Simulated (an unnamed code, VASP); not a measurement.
## BaS in two plane-wave programs

Aim: how closely do two programs agree when they are given the same cell, functional and k mesh? The cell is taken from a series of runs on this material, whose earlier steps may have relaxed, scaled, displaced or heated it; both programs get it as it stands.

Program: the unnamed code. Level of theory: plane waves, with VASP 6.6.1 beside it; single point at PBEsol. Results are calculated unless marked as measured.

## Step 1: Set-up

The structure is cubic, space group Fm-3m (No. 225). Conventional cell: a = 6.362 Å, b = 6.362 Å, c = 6.362 Å, α = 90.00°, β = 90.00°, γ = 90.00°. Ba has 6 S at 3.18 Å nearest. S has 6 Ba at 3.18 Å nearest. Farther neighbours and most contacts between anions are not listed.

Coordinates:

```cif
data_structure
_symmetry_space_group_name_H-M 'P 1'
_symmetry_Int_Tables_number 1
_cell_length_a 4.4987
_cell_length_b 4.4987
_cell_length_c 4.4987
_cell_angle_alpha 60.000
_cell_angle_beta 60.000
_cell_angle_gamma 60.000
_cell_volume 64.38
loop_
_atom_site_label
_atom_site_type_symbol
_atom_site_fract_x
_atom_site_fract_y
_atom_site_fract_z
_atom_site_occupancy
Ba1 Ba 0.00000 0.00000 0.00000 1
S2 S 0.50000 0.50000 0.50000 1
```

## Step 2: VASP: single point, PBEsol

With cell and atoms fixed, the geometry can't cause a difference; cores, projectors, grids and the points listed under the comparison can.

Lines of VASP's logs that name or quote its potential files are left out.

File INCAR:

```
SYSTEM = BaS
PREC = Accurate
ENCUT = 520
EDIFF = 1E-06
NELM = 100
ISMEAR = 0
SIGMA = 0.03
LREAL = .FALSE.
ALGO = Normal
GGA = PS
NBANDS = 14
LORBIT = 11
LWAVE = .FALSE.
LCHARG = .FALSE.
KPAR = 2
ISIF = 2
```

File POSCAR:

```
BaS
1.0
    0.0000000000      3.1810867000      3.1810867000
    3.1810867000      0.0000000000      3.1810867000
    3.1810867000      3.1810867000      0.0000000000
Ba S
1 1
Direct
    0.0000000000      0.0000000000      0.0000000000
    0.5000000000      0.5000000000      0.5000000000
```

File KPOINTS:

```
Automatic mesh
0
Gamma
6 6 6
0 0 0
```

PAW data sets: Ba_sv_GW and S_GW (PBE family, release 64).

Launch:

```console
mpirun -np 2 vasp_std
```

Numbers of over 12 decimals in the logs are rounded to 6 here.

The log of the run:

```text
[banner, memory and clock lines left out]
running    2 mpi-ranks, on    1 nodes
 distrk:  each k-point on    1 cores,    2 groups
 distr:  one band on    1 cores,    1 groups

 POSCAR found type information on POSCAR BaS
 POSCAR found :  2 types and       2 ions
|                                                                             |
|               ----> ADVICE to this user running VASP <----                  |
|                                                                             |
|     You enforced a specific xc type in the INCAR file but a different       |
|     [... a line on the potential file left out ...]
|     I HOPE YOU KNOW WHAT YOU ARE DOING!                                     |
|                                                                             |

 LDA part: xc-table for (Slater+PW92), standard interpolation
 POSCAR, INCAR and KPOINTS ok, starting setup
 FFT: planning ... GRIDC
 FFT: planning ... GRID_SOFT
 FFT: planning ... GRID
 WAVECAR not read
 entering main loop
       N       E                     dE             d eps       ncg     rms          rms(c)
DAV:   1     0.133857537783E+03    0.13386E+03   -0.61177E+03   448   0.102E+03
DAV:   2     0.384343962939E+01   -0.13001E+03   -0.12234E+03   576   0.299E+02
DAV:   3    -0.125602472341E+02   -0.16404E+02   -0.15774E+02   800   0.101E+02
DAV:   4    -0.129863031371E+02   -0.42606E+00   -0.42501E+00   754   0.198E+01
DAV:   5    -0.129921677003E+02   -0.58646E-02   -0.58620E-02   636   0.184E+00    0.402E+00
DAV:   6    -0.121807111777E+02    0.81146E+00   -0.13650E+00   618   0.712E+00    0.170E+00
DAV:   7    -0.121610813754E+02    0.19630E-01   -0.46680E-01   762   0.491E+00    0.162E+00
DAV:   8    -0.121598869416E+02    0.11944E-02   -0.39024E-02   616   0.121E+00    0.674E-01
DAV:   9    -0.121598569024E+02    0.30039E-04   -0.67882E-03   640   0.810E-01    0.894E-02
DAV:  10    -0.121599673060E+02   -0.11040E-03   -0.96320E-04   714   0.191E-01    0.301E-02
DAV:  11    -0.121600389938E+02   -0.71688E-04   -0.13124E-04   628   0.114E-01    0.769E-03
DAV:  12    -0.121600377656E+02    0.12282E-05   -0.13833E-05   710   0.363E-02    0.443E-03
DAV:  13    -0.121600376947E+02    0.70938E-07   -0.20710E-06   570   0.119E-02
   1 F= -.12160038E+02 E0= -.12160038E+02  d E =-.862860E-21
```

From OUTCAR (step 2):

```text
ion  position               nearest neighbor table
   1  0.000  0.000  0.000-
   2  0.500  0.500  0.500-

  LATTYP: Found a face centered cubic cell.
 ALAT       =     6.3621734000

 Subroutine GETGRP returns: Found 48 space group operations
 (whereof 48 operations were pure point group operations)

The static configuration has the point symmetry O_h .

 Found     16 irreducible k-points:

   k-points           NKPTS =     16   k-points in BZ     NKDIM =     16   number of bands    NBANDS=     14

   dimension x,y,z NGX =    36 NGY =   36 NGZ =   36
   dimension x,y,z NGXF=    72 NGYF=   72 NGZF=   72

   ENCUT  =  520.0 eV  38.22 Ry    6.18 a.u.   8.36  8.36  8.36*2*pi/ulx,y,z

   NELECT =      16.0000    total number of electrons

 k-points in reciprocal lattice and weights: Automatic mesh
   0.00000000  0.00000000  0.00000000       0.005
   0.16666667  0.00000000  0.00000000       0.037
   0.33333333  0.00000000  0.00000000       0.037
   0.50000000  0.00000000  0.00000000       0.019
   0.16666667  0.16666667  0.00000000       0.028
   0.33333333  0.16666667  0.00000000       0.111
   0.50000000  0.16666667  0.00000000       0.111
  -0.33333333  0.16666667  0.00000000       0.111
  -0.16666667  0.16666667  0.00000000       0.056
[...]
-0.33333333  0.33333333  0.16666667       0.111
  -0.33333333  0.50000000  0.16666667       0.056

 average (electrostatic) potential at core
       1 -81.4377       2 -89.3590

 E-fermi :   3.1756

 k-point     1 :       0.0000    0.0000    0.0000
  band No.  band energies     occupation
    ...
      4      -7.9261      2.00000
      5      -7.3130      2.00000
      6       2.9856      2.00000
      7       2.9856      2.00000
      8       2.9856      2.00000
      9       6.5456      0.00000
     10       6.8698      0.00000
     11       6.8698      0.00000
     12       6.8698      0.00000
     13       7.8310      0.00000
    ...

 k-point     2 :       0.1667    0.0000    0.0000
  band No.  band energies     occupation
    ...
      4      -7.9364      2.00000
      5      -6.7733      2.00000
      6       2.3317      2.00000
      7       2.6558      2.00000
      8       2.6558      2.00000
      9       6.8516      0.00000
     10       7.2657      0.00000
     11       7.2657      0.00000
     12       7.5411      0.00000
     13       8.5815      0.00000
    ...

 k-point     3 :       0.3333    0.0000    0.0000
  band No.  band energies     occupation
    ...
      4      -7.9568      2.00000
      5      -6.1974      2.00000
      6       1.4178      2.00000
      7       2.1443      2.00000
      8       2.1443      2.00000
      9       7.3486      0.00000
     10       8.3386      0.00000
     11       8.3386      0.00000
     12       9.0242      0.00000
     13      10.2713      0.00000
    ...

  Total       -0.2642323     -0.2642323     -0.2642323      0.0000000      0.0000000      0.0000000
  in kB       -6.5756682     -6.5756682     -6.5756682      0.0000000      0.0000000      0.0000000
  external PRESSURE =      -6.5756682 kB  Pullay stress =       0.0000000 kB

  energy-cutoff  :      520.00
  volume of cell :       64.38
      direct lattice vectors                 reciprocal lattice vectors
     0.000000000  3.181086700  3.181086700    -0.157178992  0.157178992  0.157178992
     3.181086700  0.000000000  3.181086700     0.157178992 -0.157178992  0.157178992
     3.181086700  3.181086700  0.000000000     0.157178992  0.157178992 -0.157178992

 POSITION                                       TOTAL-FORCE (eV/Angst)
 -----------------------------------------------------------------------------------
      0.00000      0.00000      0.00000        -0.000000      0.000000      0.000000
      3.18109      3.18109      3.18109         0.000000     -0.000000     -0.000000
 -----------------------------------------------------------------------------------
    total drift:                                0.000000      0.000000      0.000000

  FREE ENERGIE OF THE ION-ELECTRON SYSTEM (eV)
  ---------------------------------------------------
  free  energy   TOTEN  =       -12.1600376947 eV

  energy  without entropy=      -12.1600376947  energy(sigma->0) =      -12.16003769

 total charge
# of ion       s       p       d       f       tot
--------------------------------------------------
    1        1.824   4.531   0.115   0.014   6.484
    2        1.306   2.377   0.004   0.000   3.686
--------------------------------------------------
tot          3.130   6.907   0.119   0.014  10.170

[... 3 further parts left out ...]
```

The run ends at a pressure of -0.66 GPa.

## Step 3: unnamed code: single point, PBEsol

The unnamed code runs on its default PAW (the set named soft_2) files.

The same cell, functional, mesh and smearing now go to the unnamed code, which takes its cutoff from its data sets.

File input.yaml:

```yaml
crystal:
  lattice:
    - [0.0, 3.1810867, 3.1810867]
    - [3.1810867, 0.0, 3.1810867]
    - [3.1810867, 3.1810867, 0.0]
  atoms:
    - { symbol: Ba, position: [0.0, 0.0, 0.0] }
    - { symbol: S, position: [0.5, 0.5, 0.5] }
hamiltonian:
  xc: pbesol
  pseudopotentials: { kind: paw }
kpoints:
  mp_grid: { grid: [6, 6, 6] }
scf:
  occupations: { method: gaussian, width: 0.03 }
  n_extra_bands: 4
output:
  forces: true
  stress: true
  eigenvalues: true
  write_density: true
  write_potential: true
  elf: true
  volumetric_format: npy
```

Launch:

```console
dft run input.yaml --threads 4 --pin off --max-ram 9216MiB --backend cpu --events-out ev --progress --plain --runs-dir out
```

The log of the run:

```text
scf.n_extra_bands = 4 over 8 filled bands (N_el = 16.0): the run solves 12 bands
Engine: dft, x86_64-unknown-linux-gnu
Pseudopotentials: kind: paw
Pseudopotential: Ba, paw, valence charge 10, recommended cutoff 420 eV (normal), Ba.paw
Pseudopotential: S, paw, valence charge 6, recommended cutoff 420 eV (normal), S.paw
Functional definition: PBEsol
  exchange = pbesol_x
  correlation = pbesol_c
Crystal: 2 atoms, lattice volume = 64.381 Å³
Basis set: ecut = 420 eV, 1243 PW (Γ), exchange–correlation on 64×64×64 points (8 copies of the dense FFT grid, shifted against one another)
Bands: 12, of which v1, the nominal top of the filled ones, is band 8 counted from 1 (7 counted from 0)
Symmetry: 48 space group operations
Space group: Fm-3m (ITA 225), of the structure as read, at distance tolerance 4.0e-5 Å
k-points: 16 of 216
Non-local potential: Ba, projectors of the file, l = 0: 3, l = 1: 2, l = 2: 2, l = 3: 2
Non-local potential: S, projectors of the file, l = 0: 2, l = 1: 2, l = 2: 2
PAW form: soft (Blöchl's): semilocal exchange-correlation on the pseudo side does not see the compensation charge
PAW frozen core: Ba, regenerated for the run's functional, and the local potential with it (the file was generated under x = pbe(κ = 0.804, μ = 0.219515), c = pbe(β = 0.066725))
PAW frozen core: S, regenerated for the run's functional, and the local potential with it (the file was generated under x = pbe(κ = 0.804, μ = 0.219515), c = pbe(β = 0.066725))
PAW one-centre angular grid: Ba, 194 points (default); XC on 64 Gauss nodes
PAW one-centre angular grid: S, 110 points (default); XC on 64 Gauss nodes
Initial density: superposition of atomic densities (neutral atoms: chi_scale 0, normalization atom), corrected by the library's trained network
Initial wavefunctions: pseudopotential atomic-orbital guess
Functional: x = pbesol(κ = 0.804, μ = 0.123457), c = pbesol(β = 0.046)
SCF iter   1: F=—  HF=-6751.804526 eV  |F-HF|=—  |Δ(HF+E_count)|=         —  Δρ=4.46e-3  dr2=2.82e-2  ethr=1.77e-3  ⟨swp⟩=9.2  Hψ=1575  notcnv=0
preconditioner: auto → none  [insulator: Δε(μ)=1.932 eV  Ē_g=11.834 eV  σ=0.030 eV  W_gap=1.00  n_scr=14 (ndim 8)  ℏωp=17.3 eV  f_vac=0.000  D(μ)=0.00/eV (n_scr^D=0)  ε∞_Penn≈3.1]
SCF iter   2: F=—  HF=-6751.796877 eV  |F-HF|=—  |Δ(HF+E_count)|=   7.65e-3  Δρ=1.77e-3  dr2=2.84e-3  ethr=1.76e-4  ⟨swp⟩=3.1  Hψ=501  notcnv=0
SCF iter   3: F=—  HF=-6751.796023 eV  |F-HF|=—  |Δ(HF+E_count)|=   8.54e-4  Δρ=5.63e-4  dr2=1.75e-4  ethr=1.78e-5  ⟨swp⟩=2.1  Hψ=295  notcnv=0
SCF iter   4: F=—  HF=-6751.796037 eV  |F-HF|=—  |Δ(HF+E_count)|=   1.40e-5  Δρ=7.27e-5  dr2=2.57e-6  ethr=1.09e-6  ⟨swp⟩=2.1  Hψ=307  notcnv=0
SCF iter   5: F=—  HF=-6751.796030 eV  |F-HF|=—  |Δ(HF+E_count)|=   6.65e-6  Δρ=3.31e-5  dr2=1.21e-6  ethr=1.61e-8  ⟨swp⟩=2.1  Hψ=306  notcnv=0
SCF iter   6: F=—  HF=-6751.796029 eV  |F-HF|=—  |Δ(HF+E_count)|=   3.72e-7  Δρ=1.04e-5  dr2=1.23e-7  ethr=7.57e-9  ⟨swp⟩=2.6  Hψ=280  notcnv=0
SCF iter   7: F=-6751.796029 eV  HF=-6751.796029 eV  |F-HF|=2.07e-9  |Δ(HF+E_count)|=   3.84e-8  Δρ=1.59e-6  dr2=2.97e-9  ethr=6.25e-10  ⟨swp⟩=8.1  Hψ=1138  notcnv=0
SCF 1 converged in 7 iterations: F = -6751.796029 eV  dr2 = 2.97e-9
  greatest PAW one-centre occupation: 0.955 electrons in one spin orbital (limit 2), on the Ba atom at site 0 (counted from 0), in its partial waves of l = 0
SCF converged after 7 iterations
Free energy (F): -6751.796029 eV
Harris-Foulkes:  -6751.796029 eV  (|F-HF|=2.07e-9)
Internal energy: -6751.796029 eV  (E = F + TS)
E sigma→0 (E₀):  -6751.796029 eV
Fermi energy:    6.819752 eV
--- Per-component energies (eV) ---
  E_band       = -50.514897
  E_kinetic    = 276.116602
  E_local      = -398.013501  (includes V_loc(G=0)·N_el)
  E_nonlocal   = 86.705474
  E_hartree    = 125.460293
  E_xc         = -264.031402
  E_vxc        = -224.316159  (∫ρ·V_xc dr)
  E_paw        = -5724.624680  (= ΣΔE_a)
  E_vpaw       = -41.928816  (= ΣTr[D̂ρ^β])
  E_aug_tail   = -0.000000  (compensation charges beyond the density's cutoff)
  E_ewald      = -853.622199
  E_core_change = 0.213382  (= ΣΔE_core)
  E_smearing   = -0.000000  (= −TS)
  E_closure    = -0.000000  (closes the sum)
  Σ components = -6751.796029   (vs F -6751.796029, Δ=0.00e0)
--- Forces (eV/Å), atoms counted from 1 ---
  atom   1  Ba    -0.00000000     0.00000000    -0.00000000
  atom   2  S      0.00000000     0.00000000     0.00000000
  max |Σ_I F_I| component: 8.02e-30 eV/Å
--- Stress (GPa, compression-positive) ---
       -0.644001      -0.000000      -0.000000
       -0.000000      -0.644001       0.000000
       -0.000000      -0.000000      -0.644001
  P = ⅓ Tr σ = -0.6440 GPa (-6.440 kbar)
--- Band table (eV; the first three rows and the last of 16) ---
  k-point 0: bands = [... 4 lower, -4.5089, 5.7889, 5.7889, 5.7889, 9.3473, 9.6733, 9.6733, 9.6733]
  k-point 1: bands = [... 4 lower, -3.9698, 5.1353, 5.4595, 5.4595, 9.6546, 10.0688, 10.0688, 10.3427]
  k-point 2: bands = [... 4 lower, -3.3941, 4.2219, 4.9482, 4.9482, 10.1509, 11.1403, 11.1403, 11.8264]
  k-point 15: bands = [... 4 lower, -3.9377, 4.9144, 5.3275, 5.4525, 8.9290, 11.2317, 12.0497, 12.8179]
```

Wall time 0.4 s (4 threads of Intel Xeon Platinum 8559C (Emerald Rapids), shared host); peak memory 0.4 GiB.

The run ends at a pressure of -0.64 GPa.

## Step 4: Comparison

Known differences besides the potentials themselves: the cutoff is 420 eV in the unnamed code and 520 eV in VASP; the unnamed code makes its cores anew for this functional, VASP keeps those of its PBE data sets; VASP leaves aspherical gradient terms in its spheres out (LASPH is not set), the unnamed code keeps them. Total energies have different zeros and are not compared.

Both answers:

| quantity | unnamed code | VASP | difference |
| --- | --- | --- | --- |
| pressure (GPa) | -0.64 | -0.66 | +0.01 |
| gap on the k mesh (eV) | 2.062 | 2.061 | +0.001 |

A gap on the mesh is an upper bound, since the band edges may lie between its points.

## Step 5: Other set-ups

Further runs change the set-up of one program: the unnamed code's method, potentials or start, or VASP's data sets, cutoff or form of LDA. The table gives the unnamed code less VASP for each quantity, since a change that brings one quantity closer may part another.

| run | pressure (GPa) | gap on the k mesh (eV) |
| --- | --- | --- |
| as above | 0.014 | 8.3e-4 |
| VASP with the data sets Ba_sv and S_h and a cutoff of 650 eV | -0.67 | 0.10 |

## Step 6: Outcome

```yaml
difference_in_gap_on_the_k_mesh_single_point_pbesol: 8.3e-4 eV
```

In words: The difference in gap on the k mesh is 8.3e-4 eV (single point, PBEsol), within the 0.08 eV picked in this series as the mark of a large difference. Single point, PBEsol, VASP with the data sets Ba_sv and S_h and a cutoff of 650 eV: the difference in pressure goes from 0.014 to -0.67 GPa; the difference in gap on the k mesh goes from 8.3e-4 to 0.10 eV. How closely two codes agree says nothing of how well the functional describes the real material.

[Lines on the potential files, build, host, timing and source positions are cut from VASP's logs without a mark.]

[Logs are printed without paths, hosts, clocks, repeated set-up lines and the standing remarks that a program may print on its own settings, such as how far it seeks lower states.]

[Hosts, paths, dates, database ids (printed as entryN), source tags and the programs' standing remarks are cut or masked in the printed files.]
